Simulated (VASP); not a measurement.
# Band-edge properties of Rb2O (R-3m), part 3 of 10

Aim: the gap of Rb2O, the masses at its band edges and their response to strain. The start is a computed cell from the Materials Project.

VASP 6.6.1, plane waves and PAW; the level of theory is named at each step.

So far, least gap on mesh and path (eV): step 3 (bands on a dense mesh) 0.357.

## (5) Bands with spin-orbit coupling

This step: LDA, spin-orbit coupling; plane waves and PAW (Rb_sv, O) (VASP 6.6.1).

Spin-orbit coupling can split and shift the band edges, more so for heavy elements, so the bands are solved again with spinors.

The input, INCAR:

```
SYSTEM = Rb2O
PREC = Accurate
ENCUT = 520
EDIFF = 1E-06
NELM = 100
ISMEAR = 0
SIGMA = 0.02
LREAL = .FALSE.
ALGO = Normal
GGA = CA
LNONCOLLINEAR = .TRUE.
MAGMOM = 0 0 0 0 0 0 0 0 0
NBANDS = 36
GGA_COMPAT = .FALSE.
LASPH = .TRUE.
LSORBIT = .TRUE.
LORBIT = 11
LWAVE = .FALSE.
LCHARG = .FALSE.
KPAR = 4
ISIF = 2
```

The input, POSCAR:

```
Rb2O
1.0
    2.1624879810      1.2485130180      5.9389880000
   -2.1624879810      1.2485130180      5.9389880000
    0.0000000000     -2.4970260360      5.9389880000
Rb O
2 1
Direct
    0.2671446482      0.2671446482      0.2671446482
    0.7328553518      0.7328553518      0.7328553518
    0.0000000000      0.0000000000      0.0000000000
```

The input, KPOINTS:

```
Automatic mesh
0
Gamma
8 8 8
0 0 0
```

The input, KPOINTS_OPT:

```
Line mode
16
Line-mode
Reciprocal
  0.00000000   0.00000000   0.00000000 GAMMA
  0.50000000   0.00000000   0.00000000 L

  0.50000000   0.00000000   0.00000000 L
  0.50000000   0.19612919  -0.19612919 B1

  0.80387081   0.50000000   0.19612919 B
  0.50000000   0.50000000   0.50000000 Z

  0.50000000   0.50000000   0.50000000 Z
  0.00000000   0.00000000   0.00000000 GAMMA

  0.00000000   0.00000000   0.00000000 GAMMA
  0.34806460   0.00000000  -0.34806460 X

  0.65193540   0.34806460   0.00000000 Q
  0.50000000   0.50000000   0.00000000 F

  0.50000000   0.50000000   0.00000000 F
  0.65193540   0.65193540   0.19612919 P1

  0.65193540   0.65193540   0.19612919 P1
  0.50000000   0.50000000   0.50000000 Z

  0.50000000   0.00000000   0.00000000 L
  0.80387081   0.34806460   0.34806460 P
```

The projector-augmented-wave data sets are Rb_sv and O (LDA family, release 64).

The run is started by

```
$ mpirun -np 4 vasp_ncl
```

The program printed:

```text
[... set-up lines as in an earlier step ...]
 entering main loop
       N       E                     dE             d eps       ncg     rms          rms(c)
DAV:   1     0.151307055608E+03    0.15131E+03   -0.10511E+04  4680   0.116E+03
DAV:   2    -0.371233816305E+01   -0.15502E+03   -0.14722E+03  6424   0.254E+02
DAV:   3    -0.162317192436E+02   -0.12519E+02   -0.12454E+02  6392   0.692E+01
DAV:   4    -0.166262984239E+02   -0.39458E+00   -0.39403E+00  7076   0.106E+01
DAV:   5    -0.166340860774E+02   -0.77877E-02   -0.77870E-02  6004   0.136E+00    0.115E+01
DAV:   6    -0.115312121590E+02    0.51029E+01   -0.23552E+01  5016   0.270E+01    0.861E+00
DAV:   7    -0.111679687499E+02    0.36324E+00   -0.26258E+00  5732   0.947E+00    0.381E+00
DAV:   8    -0.108835581094E+02    0.28441E+00   -0.50362E-01  5156   0.501E+00    0.796E-01
DAV:   9    -0.108846645892E+02   -0.11065E-02   -0.49188E-02  6000   0.118E+00    0.408E-01
DAV:  10    -0.108854341015E+02   -0.76951E-03   -0.68608E-03  5772   0.502E-01    0.206E-01
DAV:  11    -0.108864063626E+02   -0.97226E-03   -0.15568E-03  6404   0.212E-01    0.713E-02
DAV:  12    -0.108865870261E+02   -0.18066E-03   -0.11998E-03  5124   0.204E-01    0.852E-02
DAV:  13    -0.108865178478E+02    0.69178E-04   -0.66750E-04  5384   0.146E-01    0.184E-02
DAV:  14    -0.108865218283E+02   -0.39805E-05   -0.97261E-05  5164   0.684E-02    0.188E-02
DAV:  15    -0.108865142732E+02    0.75551E-05   -0.28706E-05  5088   0.309E-02    0.506E-03
DAV:  16    -0.108865150080E+02   -0.73478E-06   -0.39466E-06  5228   0.101E-02
   1 F= -.10886515E+02 E0= -.10886515E+02  d E =-.334750E-35  mag=     0.0000     0.0000     0.0000
 Start KPOINTS_OPT (optional k-point list driver)
k-point batch [1-65\144]
       N       E                     dE             ncg
DAV:   1    -0.703969308405E+04   -0.31750E+05     4680
DAV:   2    -0.160772857758E+05   -0.90376E+04     5996
DAV:   3    -0.168766350735E+05   -0.79935E+03     6504
DAV:   4    -0.169055768355E+05   -0.28942E+02     6964
DAV:   5    -0.169061700805E+05   -0.59324E+00     6184
DAV:   6    -0.169061817621E+05   -0.11682E-01     7028
DAV:   7    -0.169061819975E+05   -0.23538E-03     5928
DAV:   8    -0.169061820051E+05   -0.75717E-05     5172
DAV:   9    -0.169061820053E+05   -0.22260E-06     3924
[...]
k-point batch [131-144\144]
       N       E                     dE             ncg
DAV:   1     0.293482529539E+05   -0.11010E+05     1008
DAV:   2     0.274794995912E+05   -0.18688E+04     1268
DAV:   3     0.272976393001E+05   -0.18186E+03     1408
DAV:   4     0.272913501659E+05   -0.62891E+01     1536
DAV:   5     0.272911832680E+05   -0.16690E+00     1344
DAV:   6     0.272911798883E+05   -0.33798E-02     1528
DAV:   7     0.272911798030E+05   -0.85318E-04     1272
DAV:   8     0.272911798000E+05   -0.29237E-05     1120
DAV:   9     0.272911798000E+05   -0.66910E-07      832
```

Run time: 5.3 min. Hardware: 4 MPI ranks of Intel Xeon 6975P-C (Granite Rapids), shared host; peak memory 3.6 GiB; 21 min of CPU time.

OUTCAR, selected parts (step 5):

```text
   k-points           NKPTS =     65   k-points in BZ     NKDIM =     65   number of bands    NBANDS=     36

   NELECT =      24.0000    total number of electrons

 E-fermi :   0.2108

 k-point     1 :       0.0000    0.0000    0.0000
  band No.  band energies     occupation
    ...
     20      -0.8106      1.00000
     21      -0.4771      1.00000
     22      -0.4771      1.00000
     23      -0.4475      1.00000
     24      -0.4475      1.00000
     25       0.3792      0.00000
     26       0.3792      0.00000
     27       4.5574      0.00000
     28       4.5574      0.00000
     29       5.5927      0.00000
    ...

  Total       -1.1953723     -1.1953723     -0.4626378      0.0000000      0.0000000      0.0000000
  in kB      -19.9068849    -19.9068849     -7.7044432      0.0000000      0.0000000      0.0000000
  external PRESSURE =     -15.8394043 kB  Pullay stress =       0.0000000 kB

 POSITION                                       TOTAL-FORCE (eV/Angst)
 -----------------------------------------------------------------------------------
      0.00000      0.00000      4.75971         0.000000     -0.000000     -0.000671
      0.00000      0.00000     13.05726         0.000000      0.000000      0.000671
      0.00000      0.00000      0.00000         0.000000      0.000000      0.000000
 -----------------------------------------------------------------------------------
    total drift:                               -0.000000     -0.000000     -0.000000

  FREE ENERGIE OF THE ION-ELECTRON SYSTEM (eV)
  ---------------------------------------------------
  free  energy   TOTEN  =       -10.8865150080 eV

  energy  without entropy=      -10.8865150080  energy(sigma->0) =      -10.88651501

 Spin-Orbit-Coupling matrix elements
 Ion:    1  E_soc:     -0.0588526
 Ion:    2  E_soc:     -0.0588526
 Ion:    3  E_soc:     -0.0003528

 magnetization (x)
# of ion       s       p       d       tot
------------------------------------------
    1        0.000   0.000   0.000   0.000
    2        0.000   0.000   0.000   0.000
    3        0.000   0.000   0.000   0.000
--------------------------------------------------
tot          0.000   0.000   0.000   0.000

 magnetization (y)
# of ion       s       p       d       tot
------------------------------------------
    1        0.000   0.000   0.000   0.000
    2       -0.000   0.000   0.000  -0.000
    3        0.000   0.000   0.000   0.000
--------------------------------------------------
tot          0.000   0.000   0.000   0.000

 magnetization (z)
# of ion       s       p       d       tot
------------------------------------------
    1        0.000   0.000   0.000   0.000
    2        0.000   0.000   0.000   0.000
    3        0.000   0.000   0.000   0.000
--------------------------------------------------
tot          0.000   0.000   0.000   0.000

[... 7 parts as in an earlier step ...]

[... 9 further parts left out ...]
```

Numbers from this step:

- SCF cycles: 16
- bands: 36
- free energy (TOTEN): -10.89 eV
- Fermi energy: 0.2108 eV
- pressure: -1.584 GPa
- least gap on mesh and path: 0.3551 eV
- least direct gap on mesh and path: 0.8267 eV

The spin moment in the PAW sphere vanishes on all atoms.

On-site spin-orbit energy by atom:

| atom | on-site spin-orbit energy (eV) |
| --- | --- |
| Rb1 | -0.0589 |
| Rb2 | -0.0589 |
| O3 | -0.0004 |

Electronic bands along the path, in eV, zero at the valence-band top; v1 is the highest filled band, c1 the lowest empty one:

| point | v4 | v3 | v2 | v1 | c1 | c2 | c3 | c4 |
| --- | --- | --- | --- | --- | --- | --- | --- | --- |
| Γ | -0.50 | -0.50 | -0.47 | -0.47 | 0.36 | 0.36 | 4.53 | 4.53 |
| 0.47 of the way | -0.49 | -0.49 | -0.32 | -0.32 | 1.39 | 1.39 | 4.42 | 4.42 |
| L | -0.14 | -0.14 | -0.04 | -0.04 | 2.69 | 2.69 | 3.34 | 3.34 |
| 0.53 of the way | -0.18 | -0.18 | -0.12 | -0.12 | 2.77 | 2.77 | 3.39 | 3.39 |
| B1 | -0.23 | -0.23 | -0.12 | -0.12 | 2.96 | 2.96 | 3.57 | 3.57 |
| jump to B | -0.23 | -0.23 | -0.12 | -0.12 | 2.96 | 2.96 | 3.57 | 3.57 |
| 0.53 of the way | -0.45 | -0.45 | -0.26 | -0.26 | 2.04 | 2.04 | 4.18 | 4.18 |
| Z | -0.48 | -0.48 | -0.45 | -0.45 | 1.87 | 1.87 | 3.31 | 3.31 |
| 0.53 of the way | -0.49 | -0.49 | -0.46 | -0.46 | 0.89 | 0.89 | 4.28 | 4.28 |
| Γ | -0.50 | -0.50 | -0.47 | -0.47 | 0.36 | 0.36 | 4.53 | 4.53 |
| 0.53 of the way | -0.47 | -0.47 | -0.16 | -0.16 | 1.88 | 1.88 | 4.47 | 4.47 |
| X | -0.22 | -0.22 | -0.14 | -0.14 | 2.95 | 2.95 | 3.55 | 3.55 |
| jump to Q | -0.22 | -0.22 | -0.14 | -0.14 | 2.95 | 2.95 | 3.55 | 3.55 |
| 0.47 of the way | -0.18 | -0.18 | -0.04 | -0.04 | 2.78 | 2.78 | 3.52 | 3.52 |
| F | -0.15 | -0.15 | 0.00 | 0.00 | 2.59 | 2.59 | 3.42 | 3.42 |
| 0.47 of the way | -0.15 | -0.15 | -0.01 | -0.01 | 2.59 | 2.59 | 3.42 | 3.42 |
| P1 | -0.15 | -0.15 | -0.02 | -0.02 | 2.57 | 2.57 | 3.44 | 3.44 |
| 0.53 of the way | -0.41 | -0.41 | -0.34 | -0.34 | 1.97 | 1.97 | 4.12 | 4.12 |
| Z | -0.48 | -0.48 | -0.45 | -0.45 | 1.87 | 1.87 | 3.31 | 3.31 |
| jump to L | -0.14 | -0.14 | -0.04 | -0.04 | 2.69 | 2.69 | 3.34 | 3.34 |
| 0.47 of the way | -0.14 | -0.14 | -0.04 | -0.04 | 2.64 | 2.64 | 3.37 | 3.37 |
| P | -0.15 | -0.15 | -0.02 | -0.02 | 2.57 | 2.57 | 3.44 | 3.44 |

Of the projections kept (Rb, O), the largest for each band there; the rest of the weight can lie on other orbitals:

| point | v4 | v3 | v2 | v1 | c1 | c2 | c3 | c4 |
| --- | --- | --- | --- | --- | --- | --- | --- | --- |
| Γ | O 0.92 | O 0.92 | O 0.91 | O 0.91 | Rb 0.84 | Rb 0.84 | O 0.59 | O 0.59 |
| L | O 0.91 | O 0.91 | O 0.90 | O 0.90 | Rb 0.80 | Rb 0.80 | Rb 0.97 | Rb 0.97 |
| B1 | O 0.89 | O 0.89 | O 0.92 | O 0.92 | Rb 0.94 | Rb 0.94 | Rb 0.91 | Rb 0.91 |
| B | O 0.89 | O 0.89 | O 0.92 | O 0.92 | Rb 0.94 | Rb 0.94 | Rb 0.91 | Rb 0.91 |
| Z | O 0.92 | O 0.92 | O 0.92 | O 0.92 | O 0.62 | O 0.62 | Rb 0.76 | Rb 0.76 |
| Γ | O 0.92 | O 0.92 | O 0.91 | O 0.91 | Rb 0.84 | Rb 0.84 | O 0.59 | O 0.59 |

## (6) Effective masses with spin-orbit coupling

The masses are taken again with the coupling, at the edges of the step before.

Edit INCAR of step 5 so:

```diff
@@ -3,3 +3,3 @@
 ENCUT = 520
-EDIFF = 1E-06
+EDIFF = 1E-08
 NELM = 100
@@ -20,2 +20 @@
 KPAR = 4
-ISIF = 2
```

POSCAR is that of step 5.

KPOINTS is that of step 5.

The input, KPOINTS_OPT:

```
points round the band edges
26
Reciprocal
  0.5000000000   0.5000000000   0.0000000000 1
  0.0000000000   0.0000000000   0.0000000000 1
  0.4972466348   0.5027533652   0.0000000000 1
  0.5027533652   0.4972466348  -0.0000000000 1
  0.4984103439   0.4984103439   0.0031793123 1
  0.5015896561   0.5015896561  -0.0031793123 1
  0.4924382456   0.4924382456  -0.0075617544 1
  0.5075617544   0.5075617544   0.0075617544 1
  0.4896748805   0.5103251195   0.0000000000 1
  0.5103251195   0.4896748805  -0.0000000000 1
  0.4940387895   0.4940387895   0.0119224211 1
  0.5059612105   0.5059612105  -0.0119224211 1
  0.4716434211   0.4716434211  -0.0283565789 1
  0.5283565789   0.5283565789   0.0283565789 1
 -0.0027533652   0.0027533652   0.0000000000 1
  0.0027533652  -0.0027533652  -0.0000000000 1
 -0.0015896561  -0.0015896561   0.0031793123 1
  0.0015896561   0.0015896561  -0.0031793123 1
 -0.0075617544  -0.0075617544  -0.0075617544 1
  0.0075617544   0.0075617544   0.0075617544 1
 -0.0103251195   0.0103251195   0.0000000000 1
  0.0103251195  -0.0103251195  -0.0000000000 1
 -0.0059612105  -0.0059612105   0.0119224211 1
  0.0059612105   0.0059612105  -0.0119224211 1
 -0.0283565789  -0.0283565789  -0.0283565789 1
  0.0283565789   0.0283565789   0.0283565789 1
```

The run is started by

```
$ mpirun -np 4 vasp_ncl
```

The program printed:

```text
[... set-up lines as in an earlier step ...]
 entering main loop
       N       E                     dE             d eps       ncg     rms          rms(c)
[... 15 cycles as in an earlier step ...]
DAV:  16    -0.108865150097E+02   -0.73646E-06   -0.39635E-06  5516   0.101E-02    0.216E-03
DAV:  17    -0.108865149745E+02    0.35239E-07   -0.13878E-07  6208   0.211E-03    0.123E-03
DAV:  18    -0.108865149685E+02    0.59301E-08   -0.41397E-08  5260   0.125E-03
   1 F= -.10886515E+02 E0= -.10886515E+02  d E =-.314466E-35  mag=    -0.0000     0.0000    -0.0000
 Start KPOINTS_OPT (optional k-point list driver)
k-point batch [1-26\26]
       N       E                     dE             ncg
DAV:   1    -0.241965191020E+04   -0.12036E+05     1872
DAV:   2    -0.602692318659E+04   -0.36073E+04     2456
DAV:   3    -0.632522204363E+04   -0.29830E+03     2480
DAV:   4    -0.633659159592E+04   -0.11370E+02     2784
DAV:   5    -0.633681182962E+04   -0.22023E+00     2388
DAV:   6    -0.633681614539E+04   -0.43158E-02     2800
DAV:   7    -0.633681623194E+04   -0.86554E-04     2392
DAV:   8    -0.633681623448E+04   -0.25423E-05     2776
DAV:   9    -0.633681623452E+04   -0.36462E-07     1876
DAV:  10    -0.633681623452E+04    0.20100E-09     1520
```

Run time: 3.4 min. Hardware: 4 MPI ranks; peak memory 3.6 GiB.

OUTCAR, selected parts (step 6):

```text
   NELECT =      24.0000    total number of electrons

 E-fermi :   0.2108

 k-point     1 :       0.0000    0.0000    0.0000
  band No.  band energies     occupation
    ...
     20      -0.8109      1.00000
     21      -0.4774      1.00000
     22      -0.4774      1.00000
     23      -0.4477      1.00000
     24      -0.4477      1.00000
     25       0.3793      0.00000
     26       0.3793      0.00000
     27       4.5572      0.00000
     28       4.5572      0.00000
     29       5.5927      0.00000
    ...

  Total       -1.1944846     -1.1944846     -0.4605643      0.0000000      0.0000000      0.0000000
  in kB      -19.8921021    -19.8921021     -7.6699127      0.0000000      0.0000000      0.0000000
  external PRESSURE =     -15.8180390 kB  Pullay stress =       0.0000000 kB

 POSITION                                       TOTAL-FORCE (eV/Angst)
 -----------------------------------------------------------------------------------
      0.00000      0.00000      4.75971         0.000000      0.000000     -0.000791
      0.00000      0.00000     13.05726         0.000000      0.000000      0.000791
      0.00000      0.00000      0.00000         0.000000     -0.000000     -0.000000
 -----------------------------------------------------------------------------------
    total drift:                               -0.000000     -0.000000     -0.000000

  FREE ENERGIE OF THE ION-ELECTRON SYSTEM (eV)
  ---------------------------------------------------
  free  energy   TOTEN  =       -10.8865149685 eV

  energy  without entropy=      -10.8865149685  energy(sigma->0) =      -10.88651497

 Spin-Orbit-Coupling matrix elements
 Ion:    1  E_soc:     -0.0588530
 Ion:    2  E_soc:     -0.0588530
 Ion:    3  E_soc:     -0.0003528

 magnetization (x)
# of ion       s       p       d       tot
------------------------------------------
    1        0.000  -0.000  -0.000  -0.000
    2        0.000  -0.000  -0.000  -0.000
    3       -0.000   0.000   0.000  -0.000
--------------------------------------------------
tot         -0.000  -0.000  -0.000  -0.000

 magnetization (y)
# of ion       s       p       d       tot
------------------------------------------
    1        0.000   0.000   0.000   0.000
    2        0.000   0.000   0.000   0.000
    3        0.000   0.000   0.000   0.000
--------------------------------------------------
tot          0.000   0.000   0.000   0.000

[... 9 parts as in an earlier step ...]

[... 9 further parts left out ...]
```

Numbers from this step:

* SCF cycles: 18
* pressure: -1.582 GPa

The spin moment in the PAW sphere vanishes on all atoms.

On-site spin-orbit energy by atom:

| atom | on-site spin-orbit energy (eV) |
| --- | --- |
| Rb1 | -0.0589 |
| Rb2 | -0.0589 |
| O3 | -0.0004 |

Central differences; holes have negative curvature. Effective masses along the Cartesian axes:

| edge | band from the gap | direction | step (Å⁻¹) | mass (electron masses) |
| --- | --- | --- | --- | --- |
| VBM | -1 | x | 0.008 | -5.094 |
| VBM | -2 | x | 0.008 | -5.094 |
| VBM | -1 | y | 0.008 | -1.742 |
| VBM | -2 | y | 0.008 | -1.742 |
| VBM | -1 | z | 0.008 | -9.332 |
| VBM | -2 | z | 0.008 | -9.332 |
| VBM | -1 | x | 0.03 | -5.102 |
| VBM | -2 | x | 0.03 | -5.102 |
| VBM | -1 | y | 0.03 | -1.744 |
| VBM | -2 | y | 0.03 | -1.744 |
| VBM | -1 | z | 0.03 | -9.388 |
| VBM | -2 | z | 0.03 | -9.388 |
| CBM | 1 | x | 0.008 | 0.3101 |
| CBM | 2 | x | 0.008 | 0.3101 |
| CBM | 1 | y | 0.008 | 0.3101 |
| CBM | 2 | y | 0.008 | 0.3101 |
| CBM | 1 | z | 0.008 | 0.3778 |
| CBM | 2 | z | 0.008 | 0.3778 |
| CBM | 1 | x | 0.03 | 0.3127 |
| CBM | 2 | x | 0.03 | 0.3127 |
| CBM | 1 | y | 0.03 | 0.3127 |
| CBM | 2 | y | 0.03 | 0.3127 |
| CBM | 1 | z | 0.03 | 0.3791 |
| CBM | 2 | z | 0.03 | 0.3791 |

[end of part 3 of 10]

[Lines on the potential files, build, host, timing and source positions are cut from VASP's logs without a mark.]

[Logs are printed without paths, hosts, clocks, repeated set-up lines and the standing remarks that a program may print on its own settings, such as how far it seeks lower states.]

[Hosts, paths, dates, database ids (printed as entryN), source tags and the programs' standing remarks are cut or masked in the printed files.]

[In band tables of VASP the shares of atoms and orbitals are scaled to a sum of 1 inside the atoms' spheres.]

[Gaps and slopes under strain along one axis are those of the sampled path and mesh points; where strain splits equal valleys, another of them can be the edge.]
